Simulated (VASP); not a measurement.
# YScO2 (R-3m) in VASP: a series of runs, part 2 of 2

VASP 6.6.1. The steps go on from the part before.

## 4. Single point, PBEsol+D3(BJ)

This run uses another cell than the first one, of 18.27 Å³/atom.

Input file INCAR:

```
PREC     = Accurate       # precision mode
ENCUT    = 520            # plane-wave cutoff, eV
EDIFF    = 1E-6           # SCF threshold, eV
ISMEAR   = 1              # smearing method
SIGMA    = 0.1            # smearing width, eV
LREAL    = False          # projectors in reciprocal space
LASPH    = True           # aspherical terms in the spheres
NELM     = 60             # most SCF steps
ALGO     = Normal         # electronic algorithm
ISIF     = 2              # what is computed and relaxed
LWAVE    = False          # write WAVECAR
LCHARG   = False          # write CHGCAR
GGA      = PS             # functional
IVDW     = 12             # dispersion correction
NBANDS   = 25             # bands
```

Input file KPOINTS:

```
regular mesh
0
Gamma
  8 8 8
```

Input file POSCAR:

```
YScO2
1.0
    1.8341770050      1.0589623558      6.2716752922
   -1.8341770050      1.0589623558      6.2716752922
    0.0000000000     -2.1179247116      6.2716752922
Y Sc O
1 1 2
Direct
    0.5000000000      0.5000000000      0.5000000000
    0.0000000000      0.0000000000      0.0000000000
    0.1099790000      0.1099790000      0.1099790000
    0.8900210000      0.8900210000      0.8900210000
```

Potentials or basis: VASP PAW PBE potentials, release 64 (Y_sv, Sc_sv, O).

Command:

```sh
$ cat potpaw_PBE.64/Y_sv/POTCAR potpaw_PBE.64/Sc_sv/POTCAR potpaw_PBE.64/O/POTCAR > POTCAR
$ mpirun -np 1 vasp_std > vasp.out
```

OUTCAR:

```text
PREC = Accurate
   ENCUT = 520
   EDIFF = 1E-6
   ISMEAR = 1
   LREAL = False
   LASPH = True
   NELM = 60
   ISIF = 2
   GGA = PS
   IVDW = 12
 IVDW          = 12

 ion  position               nearest neighbor table
   1  0.500  0.500  0.500-   3 2.37   4 2.37   3 2.37   3 2.37   4 2.37   4 2.37   2 3.78   2 3.78
                             2 3.78   2 3.78   2 3.78   2 3.78
   2  0.000  0.000  0.000-   3 2.07   4 2.07   1 3.78   1 3.78   1 3.78   1 3.78   1 3.78   1 3.78

   3  0.110  0.110  0.110-   2 2.07   1 2.37   1 2.37   1 2.37
   4  0.890  0.890  0.890-   2 2.07   1 2.37   1 2.37   1 2.37

  LATTYP: Found a trigonal (rhomboedric) cell.
 ALAT       =     6.6196312229
 COS(alpha) =     0.8464517423

  Lattice vectors:

 A1 = (   1.8341770050,   1.0589623558,   6.2716752922)
 A2 = (  -1.8341770050,   1.0589623558,   6.2716752922)
 A3 = (   0.0000000000,  -2.1179247116,   6.2716752922)

Analysis of symmetry for initial positions (statically):
=====================================================================
 Subroutine PRICEL returns:
 Original cell was already a primitive cell.

 Routine SETGRP: Setting up the symmetry group for a
 trigonal (rhombohedral) supercell.

 Subroutine GETGRP returns: Found 12 space group operations
 (whereof 12 operations were pure point group operations)
 out of a pool of 12 trial point group operations.

The static configuration has the point symmetry D_3d.

Analysis of symmetry for dynamics (positions and initial velocities):
=====================================================================
 Subroutine PRICEL returns:
 Original cell was already a primitive cell.

 Routine SETGRP: Setting up the symmetry group for a
 trigonal (rhombohedral) supercell.

 Subroutine GETGRP returns: Found 12 space group operations
 (whereof 12 operations were pure point group operations)
 out of a pool of 12 trial point group operations.

The dynamic configuration has the point symmetry D_3d.

 Subroutine INISYM returns: Found 12 space group operations
 (whereof 12 operations are pure point group operations),
 and found     1 'primitive' translations

----------------------------------------------------------------------------------------

                                     Primitive cell

  volume of cell :      73.0898

  direct lattice vectors                    reciprocal lattice vectors
     1.834177005  1.058962356  6.271675292     0.272601826  0.157386772  0.053149010
    -1.834177005  1.058962356  6.271675292    -0.272601826  0.157386772  0.053149010
     0.000000000 -2.117924712  6.271675292     0.000000000 -0.314773544  0.053149010

  length of vectors
     6.619631223  6.619631223  6.619631112     0.319229022  0.319229022  0.319229073

  position of ions in fractional coordinates (direct lattice)
     0.500000000  0.500000000  0.500000000
     0.000000000  0.000000000  0.000000000
     0.109979000  0.109979000  0.109979000
     0.890021000  0.890021000  0.890021000

  ion indices of the primitive-cell ions
   primitive index   ion index
                 1           1
                 2           2
                 3           3
                 4           4

[... 26 lines left out ...]
 Following reciprocal coordinates:
            Coordinates               Weight
  0.000000  0.000000  0.000000      1.000000
  0.125000  0.000000 -0.000000      6.000000
  0.250000  0.000000 -0.000000      6.000000
  0.375000  0.000000 -0.000000      6.000000
  0.500000  0.000000 -0.000000      3.000000
  0.125000  0.125000 -0.000000      6.000000
[... 16 lines left out ...]
  0.250000  0.125000  0.125000      6.000000
  0.375000  0.125000  0.125000      6.000000
 [... further k-points ...]
   k-points           NKPTS =     65   k-points in BZ     NKDIM =     65   number of bands    NBANDS=     25
   number of dos      NEDOS =    301   number of ions     NIONS =      4
   total plane-waves  NPLWV = 125000
   dimension x,y,z NGX =    50 NGY =   50 NGZ =   50
   dimension x,y,z NGXF=   100 NGYF=  100 NGZF=  100
   ions per type =               1   1   2
   NGX,Y,Z   is equivalent  to a cutoff of  12.56, 12.56, 12.56 a.u.
   NGXF,Y,Z  is equivalent  to a cutoff of  25.11, 25.11, 25.11 a.u.
 SYSTEM =  unknown system
   PREC   = accura    normal or accurate (medium, high low for compatibility)
   ISTART =      0    job   : 0-new  1-cont  2-samecut
   ICHARG =      2    charge: 1-file 2-atom 10-const
   ISPIN  =      1    spin polarized calculation?
   LNONCOLLINEAR =      F non collinear calculations
   LSORBIT =      F    spin-orbit coupling
   LASPH  =      T    aspherical Exc in radial PAW
   ENCUT  =  520.0 eV  38.22 Ry    6.18 a.u.  12.31 12.31 12.31*2*pi/ulx,y,z
   NELM   =     60;   NELMIN=  2; NELMDL= -5     # of ELM steps
   EDIFF  = 0.1E-05   stopping-criterion for ELM
   LREAL  =      F    real-space projection
   EDIFFG = 0.1E-04   stopping-criterion for IOM
   NSW    =      0    number of steps for IOM
   IBRION =     -1    ionic relax: 0-MD 1-quasi-New 2-CG
   NFREE  =      0    steps in history (QN), initial steepest desc. (CG)
   ISIF   =      2    stress and relaxation
   ISYM   =      2    0-nonsym 1-usesym 2-fastsym
   POTIM  = 0.5000    time-step for ionic-motion
   TEBEG  =    0.0;   TEEND  =   0.0 temperature during run
   PSTRESS=    0.0 pullay stress
   NELECT =      34.0000    total number of electrons
   NUPDOWN=      -1.0000    fix difference up-down
   EMIN   =  10.00;   EMAX   =-10.00  energy-range for DOS
   EFERMI =   0.00;   METHOD = LEGACY
   ISMEAR =     1;   SIGMA  =   0.10  broadening in eV -4-tet -1-fermi 0-gaus
   EFERMI_NEDOS =   21; number of points for ismear=-14 and -15
   IALGO  =     38    algorithm
   IMIX   =      4    mixing-type and parameters
     AMIX     =   0.40;   BMIX     =  1.00
     AMIX_MAG =   1.60;   BMIX_MAG =  1.00
  volume/ion in A,a.u.               =      18.27       123.31
  Fermi-wavevector in a.u.,A,eV,Ry     =   1.268476  2.397072 21.892203  1.609032
  Thomas-Fermi vector in A             =   2.401569
   LORBIT       =      0    0 simple, 1 ext, 2 COOP (PROOUT), +10 PAW based schemes
   GGA     = PS    functional components
   LHFCALC =     F    Hartree Fock is set to
   AEXX    =    0.0000 exact exchange contribution
   IVDW    =    12    specifies the selected vdW correction
   LEPSILON=     F    determine dielectric tensor
   LRPA    =     F    only Hartree local field effects (RPA)
 non-spin polarized calculation
 Methfessel and Paxton  Order N= 1 SIGMA  =   0.10
  energy-cutoff  :      520.00
  volume of cell :       73.09
 maximum number of plane-waves:      1984
 NGX is ok and might be reduce to    50
   NGX = 25   NGY = 25   NGZ = 25

 number of electron      34.0000002 magnetization

 Free energy of the ion-electron system (eV)
  ---------------------------------------------------
  ext. energy  EPLUGINS =         0.00000000
  ---------------------------------------------------
  free energy    TOTEN  =       -35.54476190 eV

  energy without entropy =      -35.54487045  energy(sigma->0) =      -35.54479808

 E-fermi :   3.7748     XC(G=0):  -9.8946

 val. band max:        3.7441339643   @ k =  -0.2500   0.5000   0.2500
 cond. band min:       3.8037557553   @ k =  -0.1250   0.5000   0.1250
 fundamental gap:      0.0596217910
 Fermi energy:         3.7748206431

 k-point     1 :       0.0000    0.0000    0.0000
  band No.  band energies     occupation
      1     -46.2061      2.00000
      2     -39.3554      2.00000
      3     -24.9453      2.00000
      4     -24.9161      2.00000
      5     -24.9161      2.00000
      6     -19.6392      2.00000
[... 661 lines left out ...]
     24       7.2856      0.00000
     25       7.8045      0.00000

 [... further k-points ...]

------------------------ aborting loop because EDIFF is reached ----------------------------------------

 Edisp (eV)   -0.85776

 E8    (eV) :    -0.5893

  FORCE on cell =-STRESS in cart. coord.  units (eV):
  Direction    XX          YY          ZZ          XY          YZ          ZX
  --------------------------------------------------------------------------------------
  -------------------------------------------------------------------------------------
  Total      -5.41789    -5.41789    -7.01126     0.00000    -0.00000     0.00000
  in kB    -118.76392  -118.76386  -153.69156     0.00000    -0.00000     0.00000
  external pressure =     -130.41 kB  Pullay stress =        0.00 kB

 VOLUME and BASIS-vectors are now :
 -----------------------------------------------------------------------------
  energy-cutoff  :      520.00
  volume of cell :       73.09
      direct lattice vectors                 reciprocal lattice vectors
     1.834177005  1.058962356  6.271675292     0.272601826  0.157386772  0.053149010
    -1.834177005  1.058962356  6.271675292    -0.272601826  0.157386772  0.053149010
     0.000000000 -2.117924712  6.271675292     0.000000000 -0.314773544  0.053149010

 POSITION                                       TOTAL-FORCE (eV/Angst)
 -----------------------------------------------------------------------------------
      0.00000      0.00000      9.40751         0.000000     -0.000000      0.000000
      0.00000      0.00000      0.00000        -0.000000     -0.000000      0.000000
      0.00000      0.00000      2.06926         0.000000      0.000000     -0.010199
      0.00000      0.00000     16.74577         0.000000     -0.000000      0.010199
 -----------------------------------------------------------------------------------
    total drift:                               -0.000000      0.000000      0.000000

  FREE ENERGIE OF THE ION-ELECTRON SYSTEM (eV)
  ---------------------------------------------------
  free  energy   TOTEN  =       -36.4025267768 eV

  energy  without entropy=      -36.4026353245  energy(sigma->0) =      -36.40256296
```

It took 4.9 min on 1 thread of AMD EPYC 9R45 (Zen 5), shared host; peak memory 0.41 GiB.

What came out:

```
Free energy                : -36.4025 eV
Pressure                   : -13.0 GPa
Largest force              : 0.010 eV/Å
Band gap on the k mesh     : zero (bands 17 and 18 overlap by 0.06 eV)
Dispersion energy per atom : -0.214 eV
```

Forces on the atoms (eV/Å):
```
Y    0.000  0.000  0.000
Sc   0.000  0.000  0.000
O    0.000  0.000 -0.010
O    0.000  0.000  0.010
```

Caveat: three body term missing; the cell stands under tension; the PAW data sets were made with another functional, which shifts forces and pressure a little.

## 5. Overview

```csv
cell,gap on the mesh (eV),pressure (GPa),largest force (eV/Å)
"a = 6.494 Å, angles 32.2°, 4 atoms",none,-8.1,0.06
"a = 6.557 Å, angles 32.2°, 4 atoms",none,-10.8,0.02
"a = 6.620 Å, angles 32.2°, 4 atoms",none,-13.0,0.01
```

Alike in all rows: task single point; level PBEsol+D3(BJ); potentials or basis VASP PAW PBE potentials, release 64 (Y_sv, Sc_sv, O); no spin polarisation; k mesh 8 × 8 × 8; cutoff (eV) 520; smearing methfessel-paxton 0.1 eV.

Caveats: three body term missing; the cell stands under tension; the PAW data sets were made with another functional, which shifts forces and pressure a little.

Absolute energies hang on the potentials; compare differences alone.
